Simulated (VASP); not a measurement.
# MoPt3 (Pm-3m) in VASP: a series of runs, part 2 of 2

VASP 6.6.1.

**5. Single point, PBEsol**

This run uses another cell than the first one, of 17.33 Å³/atom, 1.146 times its volume.

INCAR reads:

```
SYSTEM = MoPt3
ALGO = Normal
EDIFF = 1E-6
ENCUT = 520
GGA = PS
ISIF = 2
ISMEAR = 0
LASPH = .TRUE.
LCHARG = .FALSE.
LREAL = .FALSE.
LWAVE = .FALSE.
NBANDS = 30
NELM = 60
PREC = Accurate
SIGMA = 0.1
```

KPOINTS reads:

```
k-points
0
G
  10 10 10
  0 0 0
```

POSCAR reads:

```
MoPt3
1.0
    4.1079803973      0.0000000000      0.0000000000
    0.0000000000      4.1079803973      0.0000000000
    0.0000000000      0.0000000000      4.1079803973
Mo Pt
1 3
Direct
    0.0000000000      0.0000000000      0.0000000000
    0.5000000000      0.5000000000      0.0000000000
    0.5000000000      0.0000000000      0.5000000000
    0.0000000000      0.5000000000      0.5000000000
```

Potentials or basis: VASP PAW PBE potentials, release 64 (Mo_sv, Pt).

On the command line:

```console
$ cat potpaw_PBE.64/Mo_sv/POTCAR potpaw_PBE.64/Pt/POTCAR > POTCAR
$ mpirun -np 1 vasp_std > vasp.out
```

OUTCAR:

```text
SYSTEM = MoPt3
   EDIFF = 1E-6
   ENCUT = 520
   GGA = PS
   ISIF = 2
   ISMEAR = 0
   LASPH = .TRUE.
   LREAL = .FALSE.
   NELM = 60
   PREC = Accurate

 ion  position               nearest neighbor table
   1  0.000  0.000  0.000-   2 2.90   3 2.90   4 2.90   3 2.90   4 2.90   2 2.90   4 2.90   4 2.90
                             2 2.90   3 2.90   3 2.90   2 2.90
   2  0.500  0.500  0.000-   1 2.90   3 2.90   4 2.90   3 2.90   4 2.90   1 2.90   3 2.90   3 2.90
                             1 2.90   4 2.90   4 2.90   1 2.90
   3  0.500  0.000  0.500-   1 2.90   2 2.90   4 2.90   1 2.90   2 2.90   2 2.90   4 2.90   2 2.90
                             1 2.90   4 2.90   1 2.90   4 2.90
   4  0.000  0.500  0.500-   1 2.90   2 2.90   3 2.90   1 2.90   2 2.90   1 2.90   3 2.90   1 2.90
                             2 2.90   3 2.90   2 2.90   3 2.90

  LATTYP: Found a simple cubic cell.
 ALAT       =     4.1079803973

  Lattice vectors:

 A1 = (   4.1079803973,   0.0000000000,   0.0000000000)
 A2 = (   0.0000000000,   4.1079803973,   0.0000000000)
 A3 = (   0.0000000000,   0.0000000000,   4.1079803973)

Analysis of symmetry for initial positions (statically):
=====================================================================
 Subroutine PRICEL returns:
 Original cell was already a primitive cell.

 Routine SETGRP: Setting up the symmetry group for a
 simple cubic supercell.

 Subroutine GETGRP returns: Found 48 space group operations
 (whereof 48 operations were pure point group operations)
 out of a pool of 48 trial point group operations.

The static configuration has the point symmetry O_h .

Analysis of symmetry for dynamics (positions and initial velocities):
=====================================================================
 Subroutine PRICEL returns:
 Original cell was already a primitive cell.

 Routine SETGRP: Setting up the symmetry group for a
 simple cubic supercell.

 Subroutine GETGRP returns: Found 48 space group operations
 (whereof 48 operations were pure point group operations)
 out of a pool of 48 trial point group operations.

The dynamic configuration has the point symmetry O_h .

 Subroutine INISYM returns: Found 48 space group operations
 (whereof 48 operations are pure point group operations),
 and found     1 'primitive' translations

----------------------------------------------------------------------------------------

                                     Primitive cell

  volume of cell :      69.3242

  direct lattice vectors                    reciprocal lattice vectors
     4.107980397  0.000000000  0.000000000     0.243428620  0.000000000  0.000000000
     0.000000000  4.107980397  0.000000000     0.000000000  0.243428620  0.000000000
     0.000000000  0.000000000  4.107980397     0.000000000  0.000000000  0.243428620

  length of vectors
     4.107980397  4.107980397  4.107980397     0.243428620  0.243428620  0.243428620

  position of ions in fractional coordinates (direct lattice)
     0.000000000  0.000000000  0.000000000
     0.500000000  0.500000000  0.000000000
     0.500000000  0.000000000  0.500000000
     0.000000000  0.500000000  0.500000000

  ion indices of the primitive-cell ions
   primitive index   ion index
                 1           1
                 2           2
                 3           3
                 4           4

----------------------------------------------------------------------------------------

 KPOINTS: k-points

Automatic generation of k-mesh.
 Grid dimensions read from file:
 generate k-points for:   10   10   10

 Generating k-lattice:

  Cartesian coordinates                     Fractional coordinates (reciprocal lattice)
     0.024342862  0.000000000  0.000000000     0.100000000  0.000000000  0.000000000
     0.000000000  0.024342862  0.000000000     0.000000000  0.100000000  0.000000000
     0.000000000  0.000000000  0.024342862     0.000000000  0.000000000  0.100000000

  Length of vectors
     0.024342862  0.024342862  0.024342862

  Shift w.r.t. Gamma in fractional coordinates (k-lattice)
     0.000000000  0.000000000  0.000000000

 Subroutine IBZKPT returns following result:
 ===========================================

 Found     56 irreducible k-points:

 Following reciprocal coordinates:
            Coordinates               Weight
  0.000000  0.000000  0.000000      1.000000
  0.100000  0.000000  0.000000      6.000000
  0.200000  0.000000  0.000000      6.000000
  0.300000  0.000000  0.000000      6.000000
  0.400000  0.000000  0.000000      6.000000
  0.500000  0.000000  0.000000      3.000000
[... 16 lines left out ...]
  0.200000  0.100000  0.100000     24.000000
  0.300000  0.100000  0.100000     24.000000
 [... further k-points ...]
   k-points           NKPTS =     56   k-points in BZ     NKDIM =     56   number of bands    NBANDS=     30
   number of dos      NEDOS =    301   number of ions     NIONS =      4
   total plane-waves  NPLWV =  32768
   dimension x,y,z NGX =    32 NGY =   32 NGZ =   32
   dimension x,y,z NGXF=    64 NGYF=   64 NGZF=   64
   ions per type =               1   3
   NGX,Y,Z   is equivalent  to a cutoff of  12.95, 12.95, 12.95 a.u.
   NGXF,Y,Z  is equivalent  to a cutoff of  25.90, 25.90, 25.90 a.u.
 SYSTEM =  MoPt3
   PREC   = accura    normal or accurate (medium, high low for compatibility)
   ISTART =      0    job   : 0-new  1-cont  2-samecut
   ICHARG =      2    charge: 1-file 2-atom 10-const
   ISPIN  =      1    spin polarized calculation?
   LNONCOLLINEAR =      F non collinear calculations
   LSORBIT =      F    spin-orbit coupling
   LASPH  =      T    aspherical Exc in radial PAW
   ENCUT  =  520.0 eV  38.22 Ry    6.18 a.u.   7.64  7.64  7.64*2*pi/ulx,y,z
   NELM   =     60;   NELMIN=  2; NELMDL= -5     # of ELM steps
   EDIFF  = 0.1E-05   stopping-criterion for ELM
   LREAL  =      F    real-space projection
   EDIFFG = 0.1E-04   stopping-criterion for IOM
   NSW    =      0    number of steps for IOM
   IBRION =     -1    ionic relax: 0-MD 1-quasi-New 2-CG
   NFREE  =      0    steps in history (QN), initial steepest desc. (CG)
   ISIF   =      2    stress and relaxation
   ISYM   =      2    0-nonsym 1-usesym 2-fastsym
   POTIM  = 0.5000    time-step for ionic-motion
   TEBEG  =    0.0;   TEEND  =   0.0 temperature during run
   PSTRESS=    0.0 pullay stress
   NELECT =      44.0000    total number of electrons
   NUPDOWN=      -1.0000    fix difference up-down
   EMIN   =  10.00;   EMAX   =-10.00  energy-range for DOS
   EFERMI =   0.00;   METHOD = LEGACY
   ISMEAR =     0;   SIGMA  =   0.10  broadening in eV -4-tet -1-fermi 0-gaus
   EFERMI_NEDOS =   21; number of points for ismear=-14 and -15
   IALGO  =     38    algorithm
   IMIX   =      4    mixing-type and parameters
     AMIX     =   0.40;   BMIX     =  1.00
     AMIX_MAG =   1.60;   BMIX_MAG =  1.00
  volume/ion in A,a.u.               =      17.33       116.96
  Fermi-wavevector in a.u.,A,eV,Ry     =   1.406903  2.658660 26.931030  1.979375
  Thomas-Fermi vector in A             =   2.529216
   LORBIT       =      0    0 simple, 1 ext, 2 COOP (PROOUT), +10 PAW based schemes
   GGA     = PS    functional components
   LHFCALC =     F    Hartree Fock is set to
   AEXX    =    0.0000 exact exchange contribution
   IVDW    =     0    specifies the selected vdW correction
   LEPSILON=     F    determine dielectric tensor
   LRPA    =     F    only Hartree local field effects (RPA)
 non-spin polarized calculation
 Gauss-broadening in eV      SIGMA  =   0.10
  energy-cutoff  :      520.00
  volume of cell :       69.32
 maximum number of plane-waves:      1888
 NGX is ok and might be reduce to    32
   NGX = 15   NGY = 15   NGZ = 15

 number of electron      43.9999985 magnetization

 Free energy of the ion-electron system (eV)
  ---------------------------------------------------
  ext. energy  EPLUGINS =         0.00000000
  ---------------------------------------------------
  free energy    TOTEN  =       -32.21762496 eV

  energy without entropy =      -32.17603323  energy(sigma->0) =      -32.19682909

 E-fermi :   9.6767     XC(G=0): -12.8539

 val. band max:        9.6764008325   @ k =   0.3000   0.2000   0.0000
 cond. band min:       9.6782956153   @ k =   0.3000   0.0000   0.0000
 fundamental gap:      0.0018947827
 Fermi energy:         9.6766670024

 k-point     1 :       0.0000    0.0000    0.0000
  band No.  band energies     occupation
      1     -51.9239      2.00000
      2     -25.9612      2.00000
      3     -25.9612      2.00000
      4     -25.9612      2.00000
      5       0.7281      2.00000
      6       3.5764      2.00000
[... 781 lines left out ...]
     29      16.0176      0.00000
     30      17.3251      0.00000

 [... further k-points ...]
[... 5 lines left out ...]
  --------------------------------------------------------------------------------------
  -------------------------------------------------------------------------------------
  Total      -12.7319121    -12.7319121    -12.7319121     -0.0000000      0.0000000      0.0000000
  in kB     -294.2517999   -294.2517999   -294.2517999     -0.0000000      0.0000000      0.0000000
  external PRESSURE =    -294.2517999 kB  Pullay stress =       0.0000000 kB

 VOLUME and BASIS-vectors are now :
 -----------------------------------------------------------------------------
  energy-cutoff  :      520.00
  volume of cell :       69.32
      direct lattice vectors                 reciprocal lattice vectors
     4.107980397  0.000000000  0.000000000     0.243428620  0.000000000  0.000000000
     0.000000000  4.107980397  0.000000000     0.000000000  0.243428620  0.000000000
     0.000000000  0.000000000  4.107980397     0.000000000  0.000000000  0.243428620

 POSITION                                       TOTAL-FORCE (eV/Angst)
 -----------------------------------------------------------------------------------
      0.00000      0.00000      0.00000         0.000000      0.000000      0.000000
      2.05399      2.05399      0.00000         0.000000      0.000000      0.000000
      2.05399      0.00000      2.05399         0.000000      0.000000      0.000000
      0.00000      2.05399      2.05399         0.000000      0.000000      0.000000
 -----------------------------------------------------------------------------------
    total drift:                                0.000000     -0.000000     -0.000000

  FREE ENERGIE OF THE ION-ELECTRON SYSTEM (eV)
  ---------------------------------------------------
  free  energy   TOTEN  =       -32.2176249624 eV

  energy  without entropy=      -32.1760332257  energy(sigma->0) =      -32.19682909
```

OSZICAR:

```text
N       E                     dE             d eps       ncg     rms          rms(c)
DAV:   1     0.301770688114E+03    0.30177E+03   -0.22930E+04  3384   0.143E+03
DAV:   2    -0.254267957242E+02   -0.32720E+03   -0.31313E+03  3770   0.356E+02
DAV:   3    -0.346674200938E+02   -0.92406E+01   -0.89059E+01  3832   0.566E+01
DAV:   4    -0.347500112520E+02   -0.82591E-01   -0.82492E-01  3644   0.546E+00
DAV:   5    -0.347510163571E+02   -0.10051E-02   -0.10050E-02  3868   0.622E-01    0.189E+01
DAV:   6    -0.325895499175E+02    0.21615E+01   -0.61375E+00  3494   0.154E+01    0.717E+00
DAV:   7    -0.330555865118E+02   -0.46604E+00   -0.72418E+00  3526   0.128E+01    0.900E+00
DAV:   8    -0.322430914453E+02    0.81250E+00   -0.14574E+00  3500   0.617E+00    0.307E+00
DAV:   9    -0.322308731269E+02    0.12218E-01   -0.20227E-01  3718   0.218E+00    0.875E-01
DAV:  10    -0.322176349695E+02    0.13238E-01   -0.44347E-02  3608   0.110E+00    0.160E-01
DAV:  11    -0.322176295530E+02    0.54165E-05   -0.53287E-04  3596   0.137E-01    0.921E-02
DAV:  12    -0.322176251247E+02    0.44282E-05   -0.23858E-05  3766   0.336E-02    0.339E-02
DAV:  13    -0.322176249624E+02    0.16235E-06   -0.20998E-06  2652   0.950E-03
   1 F= -.32217625E+02 E0= -.32196829E+02  d E =-.415917E-01
```

Run time: 73 s. Hardware: 1 thread of Intel Xeon Platinum 8259CL at 2.50GHz (Skylake/Cascade Lake), shared host; peak memory 0.24 GiB.

Results:

| Item | Value |
| --- | --- |
| Free energy | -32.2176 eV |
| Pressure | -29.4 GPa |
| Band gap on the k mesh | zero (band 22 reaches 10.66 eV, above the bottom of band 23 at 9.43 eV) |

Levels at points of the mesh, in eV from the Fermi level:
| k point | band 19 | band 20 | band 21 | band 22 | band 23 | band 24 | band 25 | band 26 |
| --- | --- | --- | --- | --- | --- | --- | --- | --- |
| (0.00, 0.00, 0.00) | -0.16 | -0.16 | 0.99 | 0.99 | 1.74 | 1.74 | 1.74 | 1.77 |
| (0.50, 0.00, 0.00) | -2.22 | -1.26 | -0.68 | -0.68 | -0.15 | -0.01 | 0.32 | 1.72 |
| (0.50, 0.50, 0.00) | -2.58 | -2.05 | -1.90 | -0.25 | -0.25 | -0.18 | 1.06 | 1.06 |
| (0.50, 0.50, 0.50) | -0.54 | -0.52 | -0.21 | -0.21 | -0.21 | 0.79 | 0.79 | 0.79 |

Caveat: the PAW data sets were made with another functional, which shifts forces and pressure a little; spin-orbit coupling is left out, which moves the levels of the heavy elements.

**6. The runs side by side**

```tsv
cell	gap on the mesh (eV)	pressure (GPa)
a = 3.926 Å, 4 atoms	none	-2.5
a = 3.980 Å, 4 atoms	none	-12.9
a = 4.032 Å, 4 atoms	none	-20.8
a = 4.108 Å, 4 atoms	none	-29.4
```

Alike in all rows: task single point; level PBEsol; potentials or basis VASP PAW PBE potentials, release 64 (Mo_sv, Pt); no spin polarisation; k mesh 10 × 10 × 10; cutoff (eV) 520; smearing gaussian 0.1 eV.

Caveats: the PAW data sets were made with another functional, which shifts forces and pressure a little; spin-orbit coupling is left out, which moves the levels of the heavy elements.

Absolute energies hang on the potentials; compare differences alone.
